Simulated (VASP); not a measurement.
# LiAu6 (Fm-3m) in VASP: further runs

The runs below take LiAu6 through single point, with PBE.

Program: VASP 6.6.1. These are calculated values, not measurements. Logs are shortened: lines on timing, memory, paths and dates and some standing lists are left out, and cuts for length are marked.

## Step 1: The cell of the first run

The structure is cubic, space group Fm-3m (No. 225). The conventional cell has a = 7.959 Å, b = 7.959 Å, c = 7.959 Å, α = 90.00°, β = 90.00°, γ = 90.00°. Li (site symmetry m-3m) has 12 Au at 2.81 Å within 3.7 Å. Within 3.7 Å of Au (site symmetry mmm) lie 2 Li at 2.81 Å and 8 Au at 2.81 Å.

## Step 2: Single point, PBE (18.00 Å³/atom)

Input file INCAR:

```
SYSTEM = LiAu6
PREC = Accurate ; ENCUT = 520
EDIFF = 1E-6 ; ISMEAR = 0
SIGMA = 0.1 ; LREAL = .False.
LASPH = .True. ; NELM = 100
ALGO = Fast ; ISIF = 2
LWAVE = .False. ; LCHARG = .True.
GGA = PE ; LELF = .True.
LVHAR = .True. ; NBANDS = 44
```

Input file KPOINTS:

```
regular mesh
0
Gamma
  8 8 8
  0 0 0
```

Input file POSCAR:

```
LiAu6
1.0
    0.0000000000      3.9792556255      3.9792556255
    3.9792556255      0.0000000000      3.9792556255
    3.9792556255      3.9792556255      0.0000000000
Li Au
1 6
Direct
    0.0000000000      0.0000000000      0.0000000000
    0.5000000000      0.5000000000      0.0000000000
    0.5000000000      0.0000000000      0.5000000000
    0.0000000000      0.0000000000      0.5000000000
    0.0000000000      0.5000000000      0.0000000000
    0.0000000000      0.5000000000      0.5000000000
    0.5000000000      0.0000000000      0.0000000000
```

Potentials or basis: VASP PAW PBE potentials, release 64 (Li_sv, Au).

Launch:

```
cat potpaw_PBE.64/Li_sv/POTCAR potpaw_PBE.64/Au/POTCAR > POTCAR
mpirun -np 1 vasp_std > vasp.out
```

OUTCAR:

```text
SYSTEM = LiAu6
   PREC = Accurate
   ENCUT = 520
   EDIFF = 1E-6
   ISMEAR = 0
   LREAL = .False.
   LASPH = .True.
   NELM = 100
   ISIF = 2
   GGA = PE

 ion  position               nearest neighbor table
   1  0.000  0.000  0.000-   4 2.81   5 2.81   7 2.81   3 2.81   4 2.81   6 2.81   2 2.81   5 2.81
                             6 2.81   2 2.81   3 2.81   7 2.81
   2  0.500  0.500  0.000-   5 2.81   7 2.81   3 2.81   6 2.81   1 2.81   3 2.81   7 2.81   1 2.81
                             5 2.81   6 2.81
   3  0.500  0.000  0.500-   4 2.81   7 2.81   1 2.81   2 2.81   7 2.81   2 2.81   6 2.81   1 2.81
                             4 2.81   6 2.81
   4  0.000  0.000  0.500-   1 2.81   3 2.81   6 2.81   1 2.81   5 2.81   7 2.81   5 2.81   6 2.81
                             3 2.81   7 2.81
   5  0.000  0.500  0.000-   1 2.81   2 2.81   6 2.81   4 2.81   6 2.81   1 2.81   4 2.81   7 2.81
                             2 2.81   7 2.81
   6  0.000  0.500  0.500-   4 2.81   5 2.81   1 2.81   2 2.81   5 2.81   1 2.81   3 2.81   4 2.81
                             2 2.81   3 2.81
   7  0.500  0.000  0.000-   1 2.81   2 2.81   3 2.81   3 2.81   4 2.81   2 2.81   5 2.81   1 2.81
                             4 2.81   5 2.81

  LATTYP: Found a face centered cubic cell.
 ALAT       =     7.9585112510

  Lattice vectors:

 A1 = (   0.0000000000,   3.9792556255,   3.9792556255)
 A2 = (   3.9792556255,   0.0000000000,   3.9792556255)
 A3 = (   3.9792556255,   3.9792556255,   0.0000000000)

Analysis of symmetry for initial positions (statically):
=====================================================================
 Subroutine PRICEL returns:
 Original cell was already a primitive cell.

 Routine SETGRP: Setting up the symmetry group for a
 face centered cubic supercell.

 Subroutine GETGRP returns: Found 48 space group operations
 (whereof 48 operations were pure point group operations)
 out of a pool of 48 trial point group operations.

The static configuration has the point symmetry O_h .

Analysis of symmetry for dynamics (positions and initial velocities):
=====================================================================
 Subroutine PRICEL returns:
 Original cell was already a primitive cell.

 Routine SETGRP: Setting up the symmetry group for a
 face centered cubic supercell.

 Subroutine GETGRP returns: Found 48 space group operations
 (whereof 48 operations were pure point group operations)
 out of a pool of 48 trial point group operations.

The dynamic configuration has the point symmetry O_h .

 Subroutine INISYM returns: Found 48 space group operations
 (whereof 48 operations are pure point group operations),
 and found     1 'primitive' translations

----------------------------------------------------------------------------------------

                                     Primitive cell

  volume of cell :     126.0189

  direct lattice vectors                    reciprocal lattice vectors
     0.000000000  3.979255626  3.979255626    -0.125651641  0.125651641  0.125651641
     3.979255626  0.000000000  3.979255626     0.125651641 -0.125651641  0.125651641
     3.979255626  3.979255626  0.000000000     0.125651641  0.125651641 -0.125651641

  length of vectors
     5.627517274  5.627517274  5.627517274     0.217635027  0.217635027  0.217635027

  position of ions in fractional coordinates (direct lattice)
     0.000000000  0.000000000  0.000000000
     0.500000000  0.500000000  0.000000000
     0.500000000  0.000000000  0.500000000
     0.000000000  0.000000000  0.500000000
     0.000000000  0.500000000  0.000000000
     0.000000000  0.500000000  0.500000000
     0.500000000  0.000000000  0.000000000

  ion indices of the primitive-cell ions
   primitive index   ion index
                 1           1
                 2           2
                 3           3
                 4           4
                 5           5
                 6           6
                 7           7

----------------------------------------------------------------------------------------

 KPOINTS: regular mesh

Automatic generation of k-mesh.
 Grid dimensions read from file:
 generate k-points for:    8    8    8

 Generating k-lattice:

  Cartesian coordinates                     Fractional coordinates (reciprocal lattice)
    -0.015706455  0.015706455  0.015706455     0.125000000  0.000000000  0.000000000
     0.015706455 -0.015706455  0.015706455     0.000000000  0.125000000  0.000000000
     0.015706455  0.015706455 -0.015706455     0.000000000  0.000000000  0.125000000

  Length of vectors
     0.027204378  0.027204378  0.027204378

  Shift w.r.t. Gamma in fractional coordinates (k-lattice)
     0.000000000  0.000000000  0.000000000

 Subroutine IBZKPT returns following result:
 ===========================================

 Found     29 irreducible k-points:

 Following reciprocal coordinates:
            Coordinates               Weight
  0.000000  0.000000  0.000000      1.000000
  0.125000  0.000000  0.000000      8.000000
  0.250000  0.000000  0.000000      8.000000
  0.375000  0.000000  0.000000      8.000000
  0.500000  0.000000  0.000000      4.000000
  0.125000  0.125000  0.000000      6.000000
[... 16 lines left out ...]
  0.500000  0.250000  0.125000     48.000000
 -0.375000  0.250000  0.125000     24.000000
 [... further k-points ...]
   k-points           NKPTS =     29   k-points in BZ     NKDIM =     29   number of bands    NBANDS=     44
   number of dos      NEDOS =    301   number of ions     NIONS =      7
   total plane-waves  NPLWV =  74088
   dimension x,y,z NGX =    42 NGY =   42 NGZ =   42
   dimension x,y,z NGXF=    84 NGYF=   84 NGZF=   84
   ions per type =               1   6
   NGX,Y,Z   is equivalent  to a cutoff of  12.41, 12.41, 12.41 a.u.
   NGXF,Y,Z  is equivalent  to a cutoff of  24.81, 24.81, 24.81 a.u.
 SYSTEM =  LiAu6
   PREC   = accura    normal or accurate (medium, high low for compatibility)
   ISTART =      0    job   : 0-new  1-cont  2-samecut
   ICHARG =      2    charge: 1-file 2-atom 10-const
   ISPIN  =      1    spin polarized calculation?
   LNONCOLLINEAR =      F non collinear calculations
   LSORBIT =      F    spin-orbit coupling
   LASPH  =      T    aspherical Exc in radial PAW
   ENCUT  =  520.0 eV  38.22 Ry    6.18 a.u.  10.46 10.46 10.46*2*pi/ulx,y,z
   NELM   =    100;   NELMIN=  2; NELMDL= -5     # of ELM steps
   EDIFF  = 0.1E-05   stopping-criterion for ELM
   LREAL  =      F    real-space projection
   EDIFFG = 0.1E-04   stopping-criterion for IOM
   NSW    =      0    number of steps for IOM
   IBRION =     -1    ionic relax: 0-MD 1-quasi-New 2-CG
   NFREE  =      0    steps in history (QN), initial steepest desc. (CG)
   ISIF   =      2    stress and relaxation
   ISYM   =      2    0-nonsym 1-usesym 2-fastsym
   POTIM  = 0.5000    time-step for ionic-motion
   TEBEG  =    0.0;   TEEND  =   0.0 temperature during run
   PSTRESS=    0.0 pullay stress
   NELECT =      69.0000    total number of electrons
   NUPDOWN=      -1.0000    fix difference up-down
   EMIN   =  10.00;   EMAX   =-10.00  energy-range for DOS
   EFERMI =   0.00;   METHOD = LEGACY
   ISMEAR =     0;   SIGMA  =   0.10  broadening in eV -4-tet -1-fermi 0-gaus
   EFERMI_NEDOS =   21; number of points for ismear=-14 and -15
   IALGO  =     68    algorithm
   IMIX   =      4    mixing-type and parameters
     AMIX     =   0.40;   BMIX     =  1.00
     AMIX_MAG =   1.60;   BMIX_MAG =  1.00
  volume/ion in A,a.u.               =      18.00       121.49
  Fermi-wavevector in a.u.,A,eV,Ry     =   1.339305  2.530919 24.405271  1.793737
  Thomas-Fermi vector in A             =   2.467707
   LORBIT       =      0    0 simple, 1 ext, 2 COOP (PROOUT), +10 PAW based schemes
   GGA     = PE    functional components
   LHFCALC =     F    Hartree Fock is set to
   AEXX    =    0.0000 exact exchange contribution
   IVDW    =     0    specifies the selected vdW correction
   LEPSILON=     F    determine dielectric tensor
   LRPA    =     F    only Hartree local field effects (RPA)
 non-spin polarized calculation
 RMM-DIIS sequential band-by-band and
 Gauss-broadening in eV      SIGMA  =   0.10
  energy-cutoff  :      520.00
  volume of cell :      126.02
 maximum number of plane-waves:      3426
 NGX is ok and might be reduce to    42
   NGX = 21   NGY = 21   NGZ = 21

 number of electron      69.0000008 magnetization

 Free energy of the ion-electron system (eV)
  ---------------------------------------------------
  ext. energy  EPLUGINS =         0.00000000
  ---------------------------------------------------
  free energy    TOTEN  =       -22.48543791 eV

  energy without entropy =      -22.47592570  energy(sigma->0) =      -22.48068181

 E-fermi :   7.2052     XC(G=0): -11.5749

 val. band max:        7.2000430662   @ k =   0.3750   0.1250   0.0000
 cond. band min:       7.3556693711   @ k =   0.1250   0.0000   0.0000
 fundamental gap:      0.1556263049
 Fermi energy:         7.2052468082

 k-point     1 :       0.0000    0.0000    0.0000
  band No.  band energies     occupation
      1     -38.4352      2.00000
      2      -1.6748      2.00000
      3       0.6131      2.00000
      4       0.6131      2.00000
      5       0.6131      2.00000
      6       0.6195      2.00000
[... 36 lines left out ...]
     43      13.4661      0.00000
     44      13.4664      0.00000

 k-point     2 :       0.1250    0.0000    0.0000
  band No.  band energies     occupation
      1     -38.4352      2.00000
      2      -1.5453      2.00000
      3       0.5850      2.00000
      4       0.6995      2.00000
      5       0.7249      2.00000
      6       0.7249      2.00000
[... 36 lines left out ...]
     43      13.9900      0.00000
     44      13.9902      0.00000

 k-point     3 :       0.2500    0.0000    0.0000
  band No.  band energies     occupation
      1     -38.4351      2.00000
      2      -1.1761      2.00000
      3       0.4893      2.00000
      4       0.9340      2.00000
      5       1.0353      2.00000
      6       1.0353      2.00000
[... 976 lines left out ...]
     43      15.6715      0.00000
     44      15.8920      0.00000

 k-point    24 :      -0.3750    0.2500    0.1250
  band No.  band energies     occupation
      1     -38.4350      2.00000
      2       0.1478      2.00000
      3       0.2120      2.00000
      4       1.5708      2.00000
      5       1.6828      2.00000
      6       1.7012      2.00000
[... 36 lines left out ...]
     43      14.9778      0.00000
     44      16.9828      0.00000

 [... further k-points ...]
[... 5 lines left out ...]
  --------------------------------------------------------------------------------------
  -------------------------------------------------------------------------------------
  Total        2.6508372      2.6508372      2.6508372     -0.0000000     -0.0000000      0.0000000
  in kB       33.7021897     33.7021897     33.7021897     -0.0000000     -0.0000000      0.0000000
  external PRESSURE =      33.7021897 kB  Pullay stress =       0.0000000 kB

 VOLUME and BASIS-vectors are now :
 -----------------------------------------------------------------------------
  energy-cutoff  :      520.00
  volume of cell :      126.02
      direct lattice vectors                 reciprocal lattice vectors
     0.000000000  3.979255626  3.979255626    -0.125651641  0.125651641  0.125651641
     3.979255626  0.000000000  3.979255626     0.125651641 -0.125651641  0.125651641
     3.979255626  3.979255626  0.000000000     0.125651641  0.125651641 -0.125651641

 POSITION                                       TOTAL-FORCE (eV/Angst)
 -----------------------------------------------------------------------------------
      0.00000      0.00000      0.00000        -0.000000     -0.000000     -0.000000
      1.98963      1.98963      3.97926        -0.000000     -0.000000     -0.000000
      1.98963      3.97926      1.98963        -0.000000     -0.000000      0.000000
      1.98963      1.98963      0.00000         0.000000     -0.000000     -0.000000
      1.98963      0.00000      1.98963        -0.000000     -0.000000      0.000000
      3.97926      1.98963      1.98963         0.000000     -0.000000     -0.000000
      0.00000      1.98963      1.98963        -0.000000      0.000000     -0.000000
 -----------------------------------------------------------------------------------
    total drift:                               -0.000000     -0.000000      0.000000

  FREE ENERGIE OF THE ION-ELECTRON SYSTEM (eV)
  ---------------------------------------------------
  free  energy   TOTEN  =       -22.4854379109 eV

  energy  without entropy=      -22.4759257008  energy(sigma->0) =      -22.48068181
```

Wall time 2.5 min (1 thread of AMD EPYC 9R45 (Zen 5), shared host); peak memory 0.29 GiB.

Results:

- Free energy: -22.4854 eV
- Band gap on the k mesh: zero (an odd number of electrons rules out a gap without spin polarisation)

Caveat: the cutoff is under 1.25 times the usual one of these potentials, so pressure, stress and relaxed cells hold a basis-set (Pulay) error; spin-orbit coupling is left out, which moves the levels of the heavy elements.

[end of part 1 of 2]
